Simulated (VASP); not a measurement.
# NbRh (Pmma) in VASP: single point with PBEsol

Aim: the single point of NbRh with PBEsol.

All numbers are computed with VASP 6.6.1; they aren't measurements. Logs are shortened: lines on timing, memory, paths and dates and some standing lists are left out, and cuts for length are marked.

**1. The cell of the first run**

Symmetry: Pmma, No. 51, orthorhombic system. The conventional cell has a = 4.510 Å, b = 2.813 Å, c = 4.808 Å, α = 90.00°, β = 90.00°, γ = 90.00°. Nb (site symmetry mm2) has 8 Rh at 2.74 to 2.83 Å and 4 Nb at 2.81 to 2.85 Å within 3.6 Å. Rh (site symmetry mm2) has 8 Nb at 2.74 to 2.83 Å and 4 Rh at 2.80 to 2.81 Å within 3.6 Å.

**2. Single point, PBEsol**

INCAR

```
PREC = Accurate ; ENCUT = 500
EDIFF = 1E-6 ; ISMEAR = 1
SIGMA = 0.1 ; LREAL = F
LASPH = T ; NELM = 120
ALGO = Normal ; ISIF = 2
LWAVE = F ; LCHARG = F
GGA = PS ; NBANDS = 36
GGA_COMPAT = F
```

KPOINTS

```
Automatic mesh
0
Gamma
  5 7 4
```

POSCAR

```
NbRh
1.0
    4.5100000000      0.0000000000      0.0000000000
    0.0000000000      2.8130000000      0.0000000000
    0.0000000000      0.0000000000      4.8080000000
Nb Rh
2 2
Direct
    0.2500000000      0.0000000000      0.1820000000
    0.7500000000      0.0000000000      0.8180000000
    0.2500000000      0.5000000000      0.6720000000
    0.7500000000      0.5000000000      0.3280000000
```

Potentials or basis: VASP PAW PBE potentials, release 64 (Nb_sv, Rh_pv).

Launch:

```console
$ cat potpaw_PBE.64/Nb_sv/POTCAR potpaw_PBE.64/Rh_pv/POTCAR > POTCAR
$ mpirun -np 1 vasp_std > vasp.out
```

OUTCAR:

```text
PREC = Accurate
   ENCUT = 500
   EDIFF = 1E-6
   ISMEAR = 1
   LREAL = F
   LASPH = T
   NELM = 120
   ISIF = 2
   GGA = PS

 ion  position               nearest neighbor table
   1  0.250  0.000  0.182-   3 2.74   3 2.74   4 2.75   4 2.75   4 2.75   4 2.75   3 2.83   3 2.83
                             2 2.85   2 2.85
   2  0.750  0.000  0.818-   4 2.74   4 2.74   3 2.75   3 2.75   3 2.75   3 2.75   4 2.83   4 2.83
                             1 2.85   1 2.85
   3  0.250  0.500  0.672-   1 2.74   1 2.74   2 2.75   2 2.75   2 2.75   2 2.75   4 2.80   4 2.80
                             1 2.83   1 2.83
   4  0.750  0.500  0.328-   2 2.74   2 2.74   1 2.75   1 2.75   1 2.75   1 2.75   3 2.80   3 2.80
                             2 2.83   2 2.83

  LATTYP: Found a simple orthorhombic cell.
 ALAT       =     2.8130000000
 B/A-ratio  =     1.6032705297
 C/A-ratio  =     1.7092072520

  Lattice vectors:

 A1 = (   0.0000000000,  -2.8130000000,   0.0000000000)
 A2 = (   4.5100000000,   0.0000000000,   0.0000000000)
 A3 = (   0.0000000000,   0.0000000000,   4.8080000000)

Analysis of symmetry for initial positions (statically):
=====================================================================
 Subroutine PRICEL returns:
 Original cell was already a primitive cell.

 Routine SETGRP: Setting up the symmetry group for a
 simple orthorhombic supercell.

 Subroutine GETGRP returns: Found  8 space group operations
 (whereof  4 operations were pure point group operations)
 out of a pool of  8 trial point group operations.

The static configuration has the point symmetry C_2h.
 The point group associated with its full space group is D_2h.

Analysis of symmetry for dynamics (positions and initial velocities):
=====================================================================
 Subroutine PRICEL returns:
 Original cell was already a primitive cell.

 Routine SETGRP: Setting up the symmetry group for a
 simple orthorhombic supercell.

 Subroutine GETGRP returns: Found  8 space group operations
 (whereof  4 operations were pure point group operations)
 out of a pool of  8 trial point group operations.

The dynamic configuration has the point symmetry C_2h.
 The point group associated with its full space group is D_2h.

 Subroutine INISYM returns: Found  8 space group operations
 (whereof  4 operations are pure point group operations),
 and found     1 'primitive' translations

----------------------------------------------------------------------------------------

                                     Primitive cell

  volume of cell :      60.9973

  direct lattice vectors                    reciprocal lattice vectors
     4.510000000  0.000000000  0.000000000     0.221729490  0.000000000  0.000000000
     0.000000000  2.813000000  0.000000000     0.000000000  0.355492357  0.000000000
     0.000000000  0.000000000  4.808000000     0.000000000  0.000000000  0.207986689

  length of vectors
     4.510000000  2.813000000  4.808000000     0.221729490  0.355492357  0.207986689

  position of ions in fractional coordinates (direct lattice)
     0.250000000  0.000000000  0.182000000
     0.750000000  0.000000000  0.818000000
     0.250000000  0.500000000  0.672000000
     0.750000000  0.500000000  0.328000000

  ion indices of the primitive-cell ions
   primitive index   ion index
                 1           1
                 2           2
                 3           3
                 4           4

----------------------------------------------------------------------------------------

 KPOINTS: Automatic mesh

Automatic generation of k-mesh.
 Grid dimensions read from file:
 generate k-points for:    5    7    4

 Generating k-lattice:

  Cartesian coordinates                     Fractional coordinates (reciprocal lattice)
     0.044345898  0.000000000  0.000000000     0.200000000  0.000000000  0.000000000
     0.000000000  0.050784622  0.000000000     0.000000000  0.142857143  0.000000000
     0.000000000  0.000000000  0.051996672     0.000000000  0.000000000  0.250000000

  Length of vectors
     0.044345898  0.050784622  0.051996672

  Shift w.r.t. Gamma in fractional coordinates (k-lattice)
     0.000000000  0.000000000  0.000000000

 Subroutine IBZKPT returns following result:
 ===========================================

 Found     36 irreducible k-points:

 Following reciprocal coordinates:
            Coordinates               Weight
  0.000000  0.000000  0.000000      1.000000
  0.200000  0.000000  0.000000      2.000000
  0.400000  0.000000  0.000000      2.000000
  0.000000  0.142857  0.000000      2.000000
  0.200000  0.142857  0.000000      4.000000
  0.400000  0.142857  0.000000      4.000000
[... 16 lines left out ...]
  0.200000  0.428571  0.250000      8.000000
  0.400000  0.428571  0.250000      8.000000
 [... further k-points ...]
   k-points           NKPTS =     36   k-points in BZ     NKDIM =     36   number of bands    NBANDS=     36
   number of dos      NEDOS =    301   number of ions     NIONS =      4
   total plane-waves  NPLWV =  31104
   dimension x,y,z NGX =    36 NGY =   24 NGZ =   36
   dimension x,y,z NGXF=    72 NGYF=   48 NGZF=   72
   ions per type =               2   2
   NGX,Y,Z   is equivalent  to a cutoff of  13.27, 14.18, 12.45 a.u.
   NGXF,Y,Z  is equivalent  to a cutoff of  26.54, 28.37, 24.90 a.u.
 SYSTEM =  unknown system
   PREC   = accura    normal or accurate (medium, high low for compatibility)
   ISTART =      0    job   : 0-new  1-cont  2-samecut
   ICHARG =      2    charge: 1-file 2-atom 10-const
   ISPIN  =      1    spin polarized calculation?
   LNONCOLLINEAR =      F non collinear calculations
   LSORBIT =      F    spin-orbit coupling
   LASPH  =      T    aspherical Exc in radial PAW
   ENCUT  =  500.0 eV  36.75 Ry    6.06 a.u.   8.22  5.13  8.77*2*pi/ulx,y,z
   NELM   =    120;   NELMIN=  2; NELMDL= -5     # of ELM steps
   EDIFF  = 0.1E-05   stopping-criterion for ELM
   LREAL  =      F    real-space projection
   EDIFFG = 0.1E-04   stopping-criterion for IOM
   NSW    =      0    number of steps for IOM
   IBRION =     -1    ionic relax: 0-MD 1-quasi-New 2-CG
   NFREE  =      0    steps in history (QN), initial steepest desc. (CG)
   ISIF   =      2    stress and relaxation
   ISYM   =      2    0-nonsym 1-usesym 2-fastsym
   POTIM  = 0.5000    time-step for ionic-motion
   TEBEG  =    0.0;   TEEND  =   0.0 temperature during run
   PSTRESS=    0.0 pullay stress
   NELECT =      56.0000    total number of electrons
   NUPDOWN=      -1.0000    fix difference up-down
   EMIN   =  10.00;   EMAX   =-10.00  energy-range for DOS
   EFERMI =   0.00;   METHOD = LEGACY
   ISMEAR =     1;   SIGMA  =   0.10  broadening in eV -4-tet -1-fermi 0-gaus
   EFERMI_NEDOS =   21; number of points for ismear=-14 and -15
   IALGO  =     38    algorithm
   IMIX   =      4    mixing-type and parameters
     AMIX     =   0.40;   BMIX     =  1.00
     AMIX_MAG =   1.60;   BMIX_MAG =  1.00
  volume/ion in A,a.u.               =      15.25       102.91
  Fermi-wavevector in a.u.,A,eV,Ry     =   1.591111  3.006765 34.444993  2.531636
  Thomas-Fermi vector in A             =   2.689702
   LORBIT       =      0    0 simple, 1 ext, 2 COOP (PROOUT), +10 PAW based schemes
   GGA     = PS    functional components
   LHFCALC =     F    Hartree Fock is set to
   AEXX    =    0.0000 exact exchange contribution
   IVDW    =     0    specifies the selected vdW correction
   LEPSILON=     F    determine dielectric tensor
   LRPA    =     F    only Hartree local field effects (RPA)
 non-spin polarized calculation
 Methfessel and Paxton  Order N= 1 SIGMA  =   0.10
  energy-cutoff  :      500.00
  volume of cell :       61.00
 maximum number of plane-waves:      1562
 NGX is ok and might be reduce to    36
   NGX = 17   NGY = 11   NGZ = 17

 number of electron      55.9999996 magnetization

 Free energy of the ion-electron system (eV)
  ---------------------------------------------------
  ext. energy  EPLUGINS =         0.00000000
  ---------------------------------------------------
  free energy    TOTEN  =       -39.67501824 eV

  energy without entropy =      -39.67267194  energy(sigma->0) =      -39.67423614

 E-fermi :  12.0679     XC(G=0): -13.5534

 val. band max:       12.0581092502   @ k =   0.0000   0.0000   0.2500
 cond. band min:      12.0824985915   @ k =   0.0000   0.1429   0.5000
 fundamental gap:      0.0243893413
 Fermi energy:        12.0678679813

 k-point     1 :       0.0000    0.0000    0.0000
  band No.  band energies     occupation
      1     -42.5990      2.00000
      2     -42.4865      2.00000
      3     -34.3227      2.00000
      4     -34.2977      2.00000
      5     -34.2154      2.00000
      6     -34.1518      2.00000
[... 28 lines left out ...]
     35      16.3290      0.00000
     36      16.4719      0.00000

 k-point     2 :       0.2000    0.0000    0.0000
  band No.  band energies     occupation
      1     -42.5891      2.00000
      2     -42.4982      2.00000
      3     -34.3196      2.00000
      4     -34.3036      2.00000
      5     -34.2072      2.00000
      6     -34.1515      2.00000
[... 28 lines left out ...]
     35      15.8988      0.00000
     36      16.4331      0.00000

 k-point     3 :       0.4000    0.0000    0.0000
  band No.  band energies     occupation
      1     -42.5625      2.00000
      2     -42.5278      2.00000
      3     -34.3163      2.00000
      4     -34.3124      2.00000
      5     -34.1838      2.00000
      6     -34.1603      2.00000
[... 28 lines left out ...]
     35      16.0925      0.00000
     36      16.3576      0.00000

 k-point     4 :       0.0000    0.1429    0.0000
  band No.  band energies     occupation
      1     -42.5758      2.00000
      2     -42.4631      2.00000
      3     -34.3165      2.00000
      4     -34.2918      2.00000
      5     -34.2105      2.00000
      6     -34.1664      2.00000
[... 28 lines left out ...]
     35      16.0275      0.00000
     36      17.3689      0.00000

 k-point     5 :       0.2000    0.1429    0.0000
  band No.  band energies     occupation
      1     -42.5657      2.00000
      2     -42.4746      2.00000
      3     -34.3144      2.00000
      4     -34.2976      2.00000
      5     -34.2020      2.00000
      6     -34.1644      2.00000
[... 655 lines left out ...]
 k-point    22 :       0.0000    0.4286    0.2500
  band No.  band energies     occupation
      1     -42.4779      2.00000
      2     -42.3690      2.00000
      3     -34.3569      2.00000
      4     -34.3295      2.00000
      5     -34.2902      2.00000
      6     -34.2663      2.00000
[... 28 lines left out ...]
     35      16.4999      0.00000
     36      18.6755      0.00000

 k-point    23 :       0.2000    0.4286    0.2500
  band No.  band energies     occupation
      1     -42.4673      2.00000
      2     -42.3792      2.00000
      3     -34.3557      2.00000
      4     -34.3335      2.00000
      5     -34.2941      2.00000
      6     -34.2724      2.00000
[... 28 lines left out ...]
     35      16.7982      0.00000
     36      18.6272      0.00000

 k-point    24 :       0.4000    0.4286    0.2500
  band No.  band energies     occupation
      1     -42.4397      2.00000
      2     -42.4060      2.00000
      3     -34.3511      2.00000
      4     -34.3426      2.00000
      5     -34.2952      2.00000
      6     -34.2859      2.00000
[... 28 lines left out ...]
     35      16.7441      0.00000
     36      17.3529      0.00000

 [... further k-points ...]

------------------------ aborting loop because EDIFF is reached ----------------------------------------

  FORCE on cell =-STRESS in cart. coord.  units (eV):
  Direction    XX          YY          ZZ          XY          YZ          ZX
  --------------------------------------------------------------------------------------
  -------------------------------------------------------------------------------------
  Total        0.4165095     -0.4784656      1.7716688      0.0000000      0.0000000      0.0000000
  in kB       10.9401867    -12.5675482     46.5352872      0.0000000      0.0000000      0.0000000
  external PRESSURE =      14.9693086 kB  Pullay stress =       0.0000000 kB

 VOLUME and BASIS-vectors are now :
 -----------------------------------------------------------------------------
  energy-cutoff  :      500.00
  volume of cell :       61.00
      direct lattice vectors                 reciprocal lattice vectors
     4.510000000  0.000000000  0.000000000     0.221729490  0.000000000  0.000000000
     0.000000000  2.813000000  0.000000000     0.000000000  0.355492357  0.000000000
     0.000000000  0.000000000  4.808000000     0.000000000  0.000000000  0.207986689

 POSITION                                       TOTAL-FORCE (eV/Angst)
 -----------------------------------------------------------------------------------
      1.12750      0.00000      0.87506        -0.000000      0.000000      0.343137
      3.38250      0.00000      3.93294         0.000000      0.000000     -0.343137
      1.12750      1.40650      3.23098         0.000000     -0.000000      0.764876
      3.38250      1.40650      1.57702         0.000000      0.000000     -0.764876
 -----------------------------------------------------------------------------------
    total drift:                                0.000000     -0.000000     -0.000000

  FREE ENERGIE OF THE ION-ELECTRON SYSTEM (eV)
  ---------------------------------------------------
  free  energy   TOTEN  =       -39.6750182365 eV

  energy  without entropy=      -39.6726719393  energy(sigma->0) =      -39.67423614
```

It took 2.2 min on 1 thread of Intel Xeon 8259CL, shared host; peak memory 0.21 GiB.

Results:

* Free energy: -39.6750 eV
* Pressure: 1.5 GPa
* Largest force: 0.765 eV/Å
* Band gap on the k mesh: zero (band 28 reaches 13.48 eV, above the bottom of band 29 at 11.03 eV)

Forces on the atoms (eV/Å):
```
Nb   0.000  0.000  0.343
Nb   0.000  0.000 -0.343
Rh   0.000  0.000  0.765
Rh   0.000  0.000 -0.765
```

Levels at points of the mesh, in eV from the Fermi level:
```csv
k point,band 25,band 26,band 27,band 28,band 29,band 30,band 31,band 32
"(0.00, 0.00, 0.00)",-1.50,-1.18,-0.54,-0.07,-0.05,0.35,1.53,3.10
"(0.00, 0.00, 0.50)",-1.48,-1.46,-1.09,-0.95,-0.55,-0.27,0.21,1.74
```

Caveat: the PAW data sets were made with another functional, which shifts forces and pressure a little.
